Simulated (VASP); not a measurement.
# C: convergence, formation energy: vacancy of C

C, defect, 53 atoms in the cell. PBE, supercell with a point defect; PAW potentials C (PBE set). VASP 6.6.1.

Wanted: formation energy within 0.06 eV.

Defect: vacancy of C; Atoms relaxed: yes.

The series start from Cutoff (eV): 500; LREAL: False; Force limit EDIFFG (eV/Å): -0.03; k-point spacing (1/Å): 0.8; Atoms of the host supercell: 16. Each series keeps the choices made before it, and each single choice may use up half of a tolerance. Times cover all steps of a run.

## Cutoff (eV)

| Cutoff (eV) | Formation energy (eV) |
|---|---|
| 300 | 4.267 |
| 400 | 4.222 |
| 500 | 4.238 |
| 640 (reference) | 4.240 |

Chosen: 300, the loosest value from which every tighter one stays within half of the tolerance.

## LREAL

| LREAL | Formation energy (eV) | Time (s) |
|---|---|---|
| False | 4.267 | 92 |
| Auto | 4.266 | 150 |

Chosen: False; no other choice that stays within half of the tolerance saves 30 % of the time.

## Force limit EDIFFG (eV/Å)

| Force limit EDIFFG (eV/Å) | Formation energy (eV) | Time (s) |
|---|---|---|
| -0.1 | 4.268 | 76 |
| -0.03 | 4.267 | 92 |
| -0.01 (reference) | 4.266 | 111 |

Chosen: -0.1.

## k-point spacing (1/Å)

| k-point spacing (1/Å) | Formation energy (eV) | Time (s) |
|---|---|---|
| 1.4 | 4.268 | 77 |
| 0.8 | 4.268 | 76 |
| 0.4 | 5.280 | 178 |
| 0.28 (reference) | 5.212 | 398 |

Chosen: 0.28; the next looser run is off by more than half of the tolerance, so convergence isn't shown beyond this value.

## Atoms of the host supercell

| Atoms of the host supercell | Formation energy (eV) | Time (s) |
|---|---|---|
| 16 | 5.212 | 398 |
| 54 (reference) | 6.153 | 3730 |
| 128 | ran out of time | 12626 |

Chosen: 54; the next looser run is off by more than half of the tolerance, so convergence isn't shown beyond this value.

A joint check of all choices isn't shown.

## The input

INCAR.step1:
```
ALGO     = Normal         # electronic algorithm
EDIFF    = 1E-7           # SCF threshold, eV
EDIFFG   = -0.005         # ionic threshold
ENCUT    = 600            # plane-wave cutoff, eV
IBRION   = 2              # ionic algorithm
ISIF     = 3              # what is computed and relaxed
ISMEAR   = 0              # smearing method
KPAR     = 4            
LASPH    = T              # aspherical terms in the spheres
LCHARG   = F              # write CHGCAR
LREAL    = F              # projectors in reciprocal space
LWAVE    = F              # write WAVECAR
NELM     = 100            # most SCF steps
NSW      = 30             # ionic steps
PREC     = Accurate       # precision mode
SIGMA    = 0.05           # smearing width, eV
```

INCAR.step2:
```
ALGO     = Normal         # electronic algorithm
EDIFF    = 1E-6           # SCF threshold, eV
ENCUT    = 300            # plane-wave cutoff, eV
ISMEAR   = 0              # smearing method
ISYM     = 2            
KPAR     = 2            
LASPH    = T              # aspherical terms in the spheres
LCHARG   = F              # write CHGCAR
LREAL    = F              # projectors in reciprocal space
LWAVE    = F              # write WAVECAR
NCORE    = 2            
NELM     = 100            # most SCF steps
PREC     = Accurate       # precision mode
SIGMA    = 0.05           # smearing width, eV
```

INCAR.step3, as INCAR.step2 but for:
```
- EDIFF = 1E-6
- ISYM = 2
+ EDIFF = 1E-5
+ EDIFFG = -0.1
+ IBRION = 2
+ ISYM = 0
+ NSW = 60
+ POTIM = 0.4
```

KPOINTS.step1:
```
k-points
0
Gamma
  11 11 11
```

KPOINTS.step2:
```
Automatic mesh
0
Gamma
  4 4 4
  0 0 0
```

POSCAR.step1:
```
C
1.0
    0.0000000000      1.7833700000      1.7833700000
    1.7833700000      0.0000000000      1.7833700000
    1.7833700000      1.7833700000      0.0000000000
C
2
Direct
    0.2500000000      0.2500000000      0.2500000000
    0.0000000000      0.0000000000      0.0000000000
```

POSCAR.step2:
```
C
1.0
    0.0000000000      5.3573577943      5.3573577943
    5.3573577943      0.0000000000      5.3573577943
    5.3573577943      5.3573577943      0.0000000000
C
54
Direct
    0.0833333330      0.0833333330      0.0833333330
    0.0833333330      0.0833333330      0.4166666670
    0.0833333330      0.0833333330      0.7500000000
    0.0833333330      0.4166666670      0.0833333330
    0.0833333330      0.4166666670      0.4166666670
    0.0833333330      0.4166666670      0.7500000000
    0.0833333330      0.7500000000      0.0833333330
    0.0833333330      0.7500000000      0.4166666670
    0.0833333330      0.7500000000      0.7500000000
    0.4166666670      0.0833333330      0.0833333330
    0.4166666670      0.0833333330      0.4166666670
    0.4166666670      0.0833333330      0.7500000000
    0.4166666670      0.4166666670      0.0833333330
    0.4166666670      0.4166666670      0.4166666670
    0.4166666670      0.4166666670      0.7500000000
    0.4166666670      0.7500000000      0.0833333330
    0.4166666670      0.7500000000      0.4166666670
    0.4166666670      0.7500000000      0.7500000000
    0.7500000000      0.0833333330      0.0833333330
    0.7500000000      0.0833333330      0.4166666670
    0.7500000000      0.0833333330      0.7500000000
    0.7500000000      0.4166666670      0.0833333330
    0.7500000000      0.4166666670      0.4166666670
    0.7500000000      0.4166666670      0.7500000000
    0.7500000000      0.7500000000      0.0833333330
    0.7500000000      0.7500000000      0.4166666670
    0.7500000000      0.7500000000      0.7500000000
    0.0000000000      0.0000000000      0.0000000000
    0.0000000000      0.0000000000      0.3333333330
    0.0000000000      0.0000000000      0.6666666670
    0.0000000000      0.3333333330      0.0000000000
    0.0000000000      0.3333333330      0.3333333330
    0.0000000000      0.3333333330      0.6666666670
    0.0000000000      0.6666666670      0.0000000000
    0.0000000000      0.6666666670      0.3333333330
    0.0000000000      0.6666666670      0.6666666670
    0.3333333330      0.0000000000      0.0000000000
    0.3333333330      0.0000000000      0.3333333330
    0.3333333330      0.0000000000      0.6666666670
    0.3333333330      0.3333333330      0.0000000000
    0.3333333330      0.3333333330      0.3333333330
    0.3333333330      0.3333333330      0.6666666670
    0.3333333330      0.6666666670      0.0000000000
    0.3333333330      0.6666666670      0.3333333330
    0.3333333330      0.6666666670      0.6666666670
    0.6666666670      0.0000000000      0.0000000000
    0.6666666670      0.0000000000      0.3333333330
    0.6666666670      0.0000000000      0.6666666670
    0.6666666670      0.3333333330      0.0000000000
    0.6666666670      0.3333333330      0.3333333330
    0.6666666670      0.3333333330      0.6666666670
    0.6666666670      0.6666666670      0.0000000000
    0.6666666670      0.6666666670      0.3333333330
    0.6666666670      0.6666666670      0.6666666670
```

POSCAR.step3:
```
C
1.0
    0.0000000000      5.3573577943      5.3573577943
    5.3573577943      0.0000000000      5.3573577943
    5.3573577943      5.3573577943      0.0000000000
C
53
Direct
    0.0847612760      0.0866838660      0.4142494300
    0.0822973750      0.0870758500      0.7470414520
    0.0793761590      0.4153787180      0.0943648910
    0.0833333330      0.4166666670      0.4166666670
    0.0858905640      0.4144267570      0.7427949560
    0.0865438710      0.7374938350      0.0784801950
    0.0828480190      0.7481147420      0.4130828100
    0.0833333330      0.7500000000      0.7500000000
    0.4185425910      0.0805054470      0.0892410960
    0.4166666670      0.0833333330      0.4166666670
    0.4103949180      0.0922369760      0.7513066140
    0.4166666670      0.4166666670      0.0833333330
    0.4166666670      0.4166666670      0.4166666670
    0.4166666670      0.4166666670      0.7500000000
    0.4108802320      0.7502426570      0.0898290730
    0.4166666670      0.7500000000      0.4166666670
    0.4166666670      0.7500000000      0.7500000000
    0.7525572310      0.0824187030      0.0773602400
    0.7523892370      0.0797494770      0.4127094920
    0.7500000000      0.0833333330      0.7500000000
    0.7501119960      0.4192052310      0.0848266070
    0.7500000000      0.4166666670      0.4166666670
    0.7500000000      0.4166666670      0.7500000000
    0.7500000000      0.7500000000      0.0833333330
    0.7500000000      0.7500000000      0.4166666670
    0.7500000000      0.7500000000      0.7500000000
    0.0048904700      0.0009706280      0.9941389020
    0.9953801850      0.0159313610      0.3285455250
    0.0000000000      0.0000000000      0.6666666670
    0.9988893780      0.3364225430      0.0069530540
    0.0139341080      0.3340333050      0.3302814560
    0.9995146860      0.3364878730      0.6769702530
    0.0000000000      0.6666666670      0.0000000000
    0.0069437210      0.6646320820      0.3263522800
    0.0000000000      0.6666666670      0.6666666670
    0.3412196840      0.9953241880      0.9950628650
    0.3238417140      0.0045451510      0.3339773070
    0.3370945160      0.0092302960      0.6541698350
    0.3354519150      0.3292921620      0.0003453190
    0.3333333330      0.3333333330      0.3333333330
    0.3347146110      0.3366745330      0.6751409930
    0.3442995600      0.6607962360      0.9894257580
    0.3340799700      0.6795274840      0.3279762150
    0.3333333330      0.6666666670      0.6666666670
    0.6666666670      0.0000000000      0.0000000000
    0.6726117610      0.0010359580      0.3224417700
    0.6666666670      0.0000000000      0.6666666670
    0.6746556790      0.3267442640      0.0069623870
    0.6635494580      0.3283122010      0.3336319880
    0.6666666670      0.3333333330      0.6666666670
    0.6666666670      0.6666666670      0.0000000000
    0.6666666670      0.6666666670      0.3333333330
    0.6666666670      0.6666666670      0.6666666670
```

Commands (each step's output is kept before the next begins):
```
cat potpaw_PBE.64/C/POTCAR > POTCAR
cp INCAR.step1 INCAR
cp KPOINTS.step1 KPOINTS
cp POSCAR.step1 POSCAR
mpirun -np 4 vasp_std > vasp.out
rm WAVECAR CHG
cp INCAR.step2 INCAR
cp KPOINTS.step2 KPOINTS
cp POSCAR.step2 POSCAR
mpirun -np 4 vasp_std > vasp.out
rm WAVECAR CHG
cp INCAR.step3 INCAR
cp POSCAR.step3 POSCAR
mpirun -np 4 vasp_std > vasp.out
```

Limits: PBE's gap of the host is below the measured one, so levels near the band edges can shift or sink into the bands; the run has no spin, so unpaired electrons weren't tried.

The chosen input took VASP 6.6.1 3730 s on 4 cores (Intel Xeon Platinum 8259CL @ 2.50GHz (Skylake/Cascade Lake)), a shared host.

## An input that fails: NSW = 3

It ends without the result that was asked for.

Changes against the starting input:
```
(step 3)
- NSW = 60
+ NSW = 3
```
